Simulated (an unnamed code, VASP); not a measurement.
# Ta in two plane-wave programs, part 2 of 2

Wanted: the spread between two codes on one cell, functional and k mesh. Of the first pair: The structure shown is the start of the unnamed-code relaxation below; VASP solves that cell, so the two are compared at the walk's first step.

VASP 6.6.1 and the unnamed code.

So far. Step 4 (Side by side): The forces differ by 3.2 meV/Å r.m.s., which is 0.5 % of the r.m.s. force of 0.611 eV/Å (both taken over all components). Where the cell holds vacuum, a pressure given here is an average over it and none of the material. Step 5 (unnamed code: relaxation, PBEsol): This is the run of step 2 again, met here at its other cell.

### Step 6. VASP: single point, PBEsol, relaxed atoms in a fixed cell, pair 2

Level of this step: PBEsol; plane waves and PAW (Ta_pv) (VASP).

The same cell, functional, mesh and smearing now go to VASP, with its own data sets.

INCAR reads:

```
SYSTEM = Ta
PREC = Accurate
ENCUT = 400
EDIFF = 1E-06
NELM = 120
ISMEAR = -1
SIGMA = 0.05
LREAL = .FALSE.
ALGO = Normal
GGA = PS
NBANDS = 54
LASPH = .TRUE.
LORBIT = 11
LWAVE = .FALSE.
LCHARG = .FALSE.
ISIF = 2
GGA_COMPAT = .FALSE.
KPAR = 2
```

POSCAR reads:

```
Ta
1.0
    3.3025600000      0.0000000000      0.0000000000
    0.0000000000      3.3025600000      0.0000000000
    0.0000000000      0.0000000000     24.5589600000
Ta
8
Direct
    1.0000000000      0.0000000000      0.7257147558
    0.5000000000      0.5000000000      0.6680085080
    1.0000000000      0.0000000000      0.6014473197
    0.5000000000      0.5000000000      0.5336186870
    1.0000000000      0.0000000000      0.4663813130
    0.5000000000      0.5000000000      0.3985526803
    1.0000000000      0.0000000000      0.3319914920
    0.5000000000      0.5000000000      0.2742852442
```

KPOINTS reads:

```
Automatic mesh
0
Gamma
10 10 1
0 0 0
```

PAW data sets: Ta_pv (PBE family, release 64).

Launch:

```console
> mpirun -np 2 vasp_std
```

Numbers of over 12 decimals in the logs are rounded to 6 here.

The program printed:

```text
[banner, memory and clock lines left out]
running    2 mpi-ranks, on    1 nodes
[...]
[... a notice as in an earlier step ...]

 LDA part: xc-table for (Slater+PW92), standard interpolation
 POSCAR, INCAR and KPOINTS ok, starting setup
[...]
entering main loop
       N       E                     dE             d eps       ncg     rms          rms(c)
DAV:   1     0.755400395520E+03    0.75540E+03   -0.45149E+04  2772   0.127E+03
DAV:   2    -0.675674165680E+02   -0.82297E+03   -0.80568E+03  2584   0.400E+02
DAV:   3    -0.103882112486E+03   -0.36315E+02   -0.35155E+02  2952   0.729E+01
DAV:   4    -0.105312629862E+03   -0.14305E+01   -0.14104E+01  3048   0.132E+01
[...]
DAV:  27    -0.967044324286E+02   -0.30528E-05   -0.79898E-07  1610   0.369E-03    0.505E-04
DAV:  28    -0.967044337710E+02   -0.13424E-05   -0.31564E-07  1582   0.195E-03    0.812E-04
DAV:  29    -0.967044338443E+02   -0.73333E-07   -0.79933E-08  1468   0.885E-04
   1 F= -.96704434E+02 E0= -.96670426E+02  d E =-.680160E-01
```

OUTCAR, selected parts (step 6):

```text
  Total       -3.9310741     -3.9310741     -0.7015496      0.0000000     -0.0000000      0.0000000
  in kB      -23.5131278    -23.5131278     -4.1962133      0.0000000     -0.0000000      0.0000000
  external PRESSURE =     -17.0741563 kB  Pullay stress =       0.0000000 kB

 POSITION                                       TOTAL-FORCE (eV/Angst)
 -----------------------------------------------------------------------------------
      0.00000      0.00000     17.82280        -0.000000      0.000000      0.008608
      1.65128      1.65128     16.40559        -0.000000      0.000000      0.002363
      0.00000      0.00000     14.77092        -0.000000      0.000000      0.001827
      1.65128      1.65128     13.10512         0.000000     -0.000000     -0.450753
      0.00000      0.00000     11.45384        -0.000000      0.000000      0.450753
      1.65128      1.65128      9.78804        -0.000000     -0.000000     -0.001827
      0.00000      0.00000      8.15337        -0.000000     -0.000000     -0.002363
      1.65128      1.65128      6.73616         0.000000      0.000000     -0.008608
 -----------------------------------------------------------------------------------
    total drift:                                0.000000     -0.000000     -0.000000

  FREE ENERGIE OF THE ION-ELECTRON SYSTEM (eV)
  ---------------------------------------------------
  free  energy   TOTEN  =       -96.7044338443 eV

  energy  without entropy=      -96.6364178891  energy(sigma->0) =      -96.67042587

[... 2 parts as in an earlier step ...]

[... 1 further part left out ...]
[key lines of the parts left out:]
E-fermi :   1.2569
```

### Step 7. Side by side

What differs besides the data sets and the points named for the pairs above, as far as they apply: the data sets hold 104 valence electrons in the unnamed code (on its default PAW (the set named soft_2) files) and 88 in VASP. Total energies have different zeros and are not compared.

Forces (eV/Å; atoms numbered as in POSCAR):

```tsv
atom	unnamed code x, y, z	VASP x, y, z
Ta1	0.000, 0.000, -0.005	0.000, 0.000, 0.009
Ta2	0.000, 0.000, 0.001	0.000, 0.000, 0.002
Ta3	0.000, 0.000, 0.004	0.000, 0.000, 0.002
Ta4	0.000, 0.000, -0.450	0.000, 0.000, -0.451
Ta5	0.000, 0.000, 0.450	0.000, 0.000, 0.451
Ta6	0.000, 0.000, -0.004	0.000, 0.000, -0.002
Ta7	0.000, 0.000, -0.001	0.000, 0.000, -0.002
Ta8	0.000, 0.000, 0.005	0.000, 0.000, -0.009
```

The forces differ by 3.9 meV/Å r.m.s., which is 3.0 % of the r.m.s. force of 0.130 eV/Å (both taken over all components). Where the cell holds vacuum, a pressure given here is an average over it and none of the material.

### Step 8. The unnamed code: single point, PBEsol, pair 3

With cell and atoms fixed, the geometry can't cause a difference; cores, projectors, grids and the points listed under the comparison can.

The cell is taken from a series of runs on this material, whose earlier steps may have relaxed, scaled, displaced or heated it; both programs get it as it stands.

input.yaml reads:

```yaml
crystal:
  lattice:
    - [3.30256, 0.0, 0.0]
    - [0.0, 3.30256, 0.0]
    - [0.0, 0.0, 24.55896]
  atoms:
    - { symbol: Ta, position: [1.0, 1.0, 0.7257147558] }
    - { symbol: Ta, position: [0.5, 0.5, 0.668008508] }
    - { symbol: Ta, position: [1.0, 1.0, 0.6014473197] }
    - { symbol: Ta, position: [0.5, 0.5, 0.533618687] }
    - { symbol: Ta, position: [1.0, 1.0, 0.466381313] }
    - { symbol: Ta, position: [0.5, 0.5, 0.3985526803] }
    - { symbol: Ta, position: [1.0, 1.0, 0.331991492] }
    - { symbol: Ta, position: [0.5, 0.5, 0.2742852442] }
kpoints:
  mp_grid: { grid: [12, 12, 1] }
scf:
  occupations: { method: fermi_dirac, width: 0.05 }
  n_extra_bands: 10
hamiltonian:
  xc: pbesol
  pseudopotentials: { kind: paw }
output:
  forces: true
  write_potential: true
  volumetric_format: []
  dos:
    projected: true
    de: 0.05
    e_range: [-30, 12]
    method: { smearing: { sigma: 0.15, scheme: gaussian } }
  eigenstates:
    kpoints:
      - [0.5, 0.5, 0.0]
      - [0.475, 0.475, 0.0]
      - [0.45, 0.45, 0.0]
      - [0.425, 0.425, 0.0]
      - [0.4, 0.4, 0.0]
      - [0.375, 0.375, 0.0]
      - [0.35, 0.35, 0.0]
      - [0.325, 0.325, 0.0]
      - [0.3, 0.3, 0.0]
      - [0.275, 0.275, 0.0]
      - [0.25, 0.25, 0.0]
      - [0.225, 0.225, 0.0]
      - [0.2, 0.2, 0.0]
      - [0.175, 0.175, 0.0]
      - [0.15, 0.15, 0.0]
      - [0.125, 0.125, 0.0]
      - [0.1, 0.1, 0.0]
      - [0.075, 0.075, 0.0]
      - [0.05, 0.05, 0.0]
      - [0.025, 0.025, 0.0]
      - [0.0, 0.0, 0.0]
      - [0.03571429, 0.0, 0.0]
      - [0.07142857, 0.0, 0.0]
      - [0.10714286, 0.0, 0.0]
      - [0.14285714, 0.0, 0.0]
      - [0.17857143, 0.0, 0.0]
      - [0.21428571, 0.0, 0.0]
      - [0.25, 0.0, 0.0]
      - [0.28571429, 0.0, 0.0]
      - [0.32142857, 0.0, 0.0]
      - [0.35714286, 0.0, 0.0]
      - [0.39285714, 0.0, 0.0]
      - [0.42857143, 0.0, 0.0]
      - [0.46428571, 0.0, 0.0]
      - [0.5, 0.0, 0.0]
      - [0.5, 0.03571429, 0.0]
      - [0.5, 0.07142857, 0.0]
      - [0.5, 0.10714286, 0.0]
      - [0.5, 0.14285714, 0.0]
      - [0.5, 0.17857143, 0.0]
      - [0.5, 0.21428571, 0.0]
      - [0.5, 0.25, 0.0]
      - [0.5, 0.28571429, 0.0]
      - [0.5, 0.32142857, 0.0]
      - [0.5, 0.35714286, 0.0]
      - [0.5, 0.39285714, 0.0]
      - [0.5, 0.42857143, 0.0]
      - [0.5, 0.46428571, 0.0]
    e_range: [-8.0, 4.0]
    unfold:
      supercell_matrix: [[1, 0, 0], [0, 1, 0], [0, 0, 1]]
      layers:
        axis: 3
        edges: [0.111412, 0.365272, 0.409013, 0.590987, 0.634728, 0.888587]
```

Launch:

```console
> dft run input.yaml --threads 4 --pin off --max-ram 8192MiB --backend cpu --events-out ev --progress --plain --runs-dir out
```

The program printed:

```text
[...]
Crystal: 8 atoms, lattice volume = 267.862 Å³
Basis set: ecut = 420 eV, 5307 PW (Γ), exchange–correlation on 48×48×360 points (8 copies of the dense FFT grid, shifted against one another)
Bands: 62, of which v1, the nominal top of the filled ones, is band 52 counted from 1 (51 counted from 0)
Symmetry: 16 space group operations
[...]
k-points: 28 of 144
[...]
max |Σ_I F_I| component: 7.63e-17 eV/Å
--- Band table (eV; the first three rows and the last of 28) ---
  k-point 0: bands = [... 48 lower, 8.8556, 8.9765, 8.9765, 8.9782, 8.9782, 9.1102, 9.1102, 9.2426, ... 6 higher]
  k-point 1: bands = [... 48 lower, 8.4203, 8.7584, 8.7614, 8.8272, 8.9369, 9.1890, 9.2909, 9.2910, ... 6 higher]
  k-point 2: bands = [... 48 lower, 8.1806, 8.1877, 8.4302, 8.6716, 8.8394, 8.9142, 9.2043, 9.5967, ... 6 higher]
  k-point 27: bands = [... 48 lower, 7.4132, 7.4132, 8.1238, 8.1238, 9.1847, 9.1847, 10.5726, 10.5726, ... 6 higher]
[key lines of the parts left out:]
SCF converged after 9 iterations
Free energy (F): -78448.256338 eV
Fermi energy:    8.343883 eV
```

Wall time 19 s (4 threads of Intel Xeon at 2.80GHz (Skylake/Cascade Lake), shared host); peak memory 1 GiB.

### Step 9. VASP: single point, PBEsol, pair 3

The same cell, functional, mesh and smearing now go to VASP, with its own data sets.

INCAR is that of step 6.

POSCAR is that of step 6.

KPOINTS reads:

```
Automatic mesh
0
Gamma
12 12 1
0 0 0
```

Launch:

```console
> mpirun -np 2 vasp_std
```

The program printed:

```text
[... set-up lines as in an earlier step ...]
 entering main loop
       N       E                     dE             d eps       ncg     rms          rms(c)
DAV:   1     0.753100628517E+03    0.75310E+03   -0.45116E+04  3696   0.127E+03
DAV:   2    -0.679667717228E+02   -0.82107E+03   -0.80358E+03  3438   0.397E+02
DAV:   3    -0.103920058137E+03   -0.35953E+02   -0.34680E+02  3924   0.724E+01
DAV:   4    -0.105325702403E+03   -0.14056E+01   -0.13878E+01  4088   0.131E+01
[...]
DAV:  27    -0.966929911310E+02   -0.25898E-05   -0.11285E-06  2218   0.473E-03    0.611E-04
DAV:  28    -0.966929924868E+02   -0.13559E-05   -0.29355E-07  2060   0.163E-03    0.549E-04
DAV:  29    -0.966929926815E+02   -0.19463E-06   -0.11462E-07  1914   0.999E-04
   1 F= -.96692993E+02 E0= -.96659152E+02  d E =-.676815E-01
```

OUTCAR, selected parts (step 9):

```text
  Total       -3.6979777     -3.6979777     -0.8725536      0.0000000      0.0000000     -0.0000000
  in kB      -22.1188968    -22.1188968     -5.2190479      0.0000000      0.0000000     -0.0000000
  external PRESSURE =     -16.4856138 kB  Pullay stress =       0.0000000 kB

 POSITION                                       TOTAL-FORCE (eV/Angst)
 -----------------------------------------------------------------------------------
      0.00000      0.00000     17.82280        -0.000000      0.000000     -0.019744
      1.65128      1.65128     16.40559        -0.000000      0.000000      0.040796
      0.00000      0.00000     14.77092         0.000000     -0.000000     -0.020320
      1.65128      1.65128     13.10512         0.000000      0.000000     -0.490597
      0.00000      0.00000     11.45384         0.000000     -0.000000      0.490597
      1.65128      1.65128      9.78804         0.000000      0.000000      0.020320
      0.00000      0.00000      8.15337         0.000000      0.000000     -0.040796
      1.65128      1.65128      6.73616         0.000000      0.000000      0.019744
 -----------------------------------------------------------------------------------
    total drift:                                0.000000     -0.000000     -0.000000

  FREE ENERGIE OF THE ION-ELECTRON SYSTEM (eV)
  ---------------------------------------------------
  free  energy   TOTEN  =       -96.6929926815 eV

  energy  without entropy=      -96.6253111357  energy(sigma->0) =      -96.65915191

[... 1 part as in an earlier step ...]

[... 2 further parts left out ...]
[key lines of the parts left out:]
E-fermi :   1.2680
```

### Step 10. Side by side

What differs besides the data sets and the points named for the pairs above, as far as they apply: the data sets hold 104 valence electrons in the unnamed code (on its default PAW (the set named soft_2) files) and 88 in VASP. Total energies have different zeros and are not compared.

Forces (eV/Å; atoms numbered as in POSCAR):

```tsv
atom	unnamed code x, y, z	VASP x, y, z
Ta1	0.000, 0.000, -0.033	0.000, 0.000, -0.020
Ta2	0.000, 0.000, 0.039	0.000, 0.000, 0.041
Ta3	0.000, 0.000, -0.018	0.000, 0.000, -0.020
Ta4	0.000, 0.000, -0.490	0.000, 0.000, -0.491
Ta5	0.000, 0.000, 0.490	0.000, 0.000, 0.491
Ta6	0.000, 0.000, 0.018	0.000, 0.000, 0.020
Ta7	0.000, 0.000, -0.039	0.000, 0.000, -0.041
Ta8	0.000, 0.000, 0.033	0.000, 0.000, 0.020
```

The forces differ by 4.0 meV/Å r.m.s., which is 2.8 % of the r.m.s. force of 0.142 eV/Å (both taken over all components). Where the cell holds vacuum, a pressure given here is an average over it and none of the material.

### Step 11. Outcome

| Quantity | Value |
| --- | --- |
| r.m.s. force difference (single point, PBEsol, start cell, pair 1) | 0.52 % of the r.m.s. force |
| r.m.s. force difference (single point, PBEsol, relaxed atoms in a fixed cell, pair 2) | 3.9 meV/Å |
| r.m.s. force difference (single point, PBEsol, pair 3) | 4.0 meV/Å |

What this shows: The r.m.s. force difference is 4.0 meV/Å (single point, PBEsol, pair 3), within the 12 meV/Å picked in this series as the mark of a large difference. The data sets hold unlike numbers of valence electrons (104 in the unnamed code and 88 in VASP), so part of the differences may come from the potentials. Pairs 2 and 3 hold one cell, so they aren't independent. How closely two codes agree says nothing of how well the functional describes the real material.

[Lines on the potential files, build, host, timing and source positions are cut from VASP's logs without a mark.]

[Logs are printed without paths, hosts, clocks, repeated set-up lines and the standing remarks that a program may print on its own settings, such as how far it seeks lower states.]

[Hosts, paths, dates, database ids (printed as entryN), source tags and the programs' standing remarks are cut or masked in the printed files.]

[VASP runs that did not converge can be left out without a line of their own.]
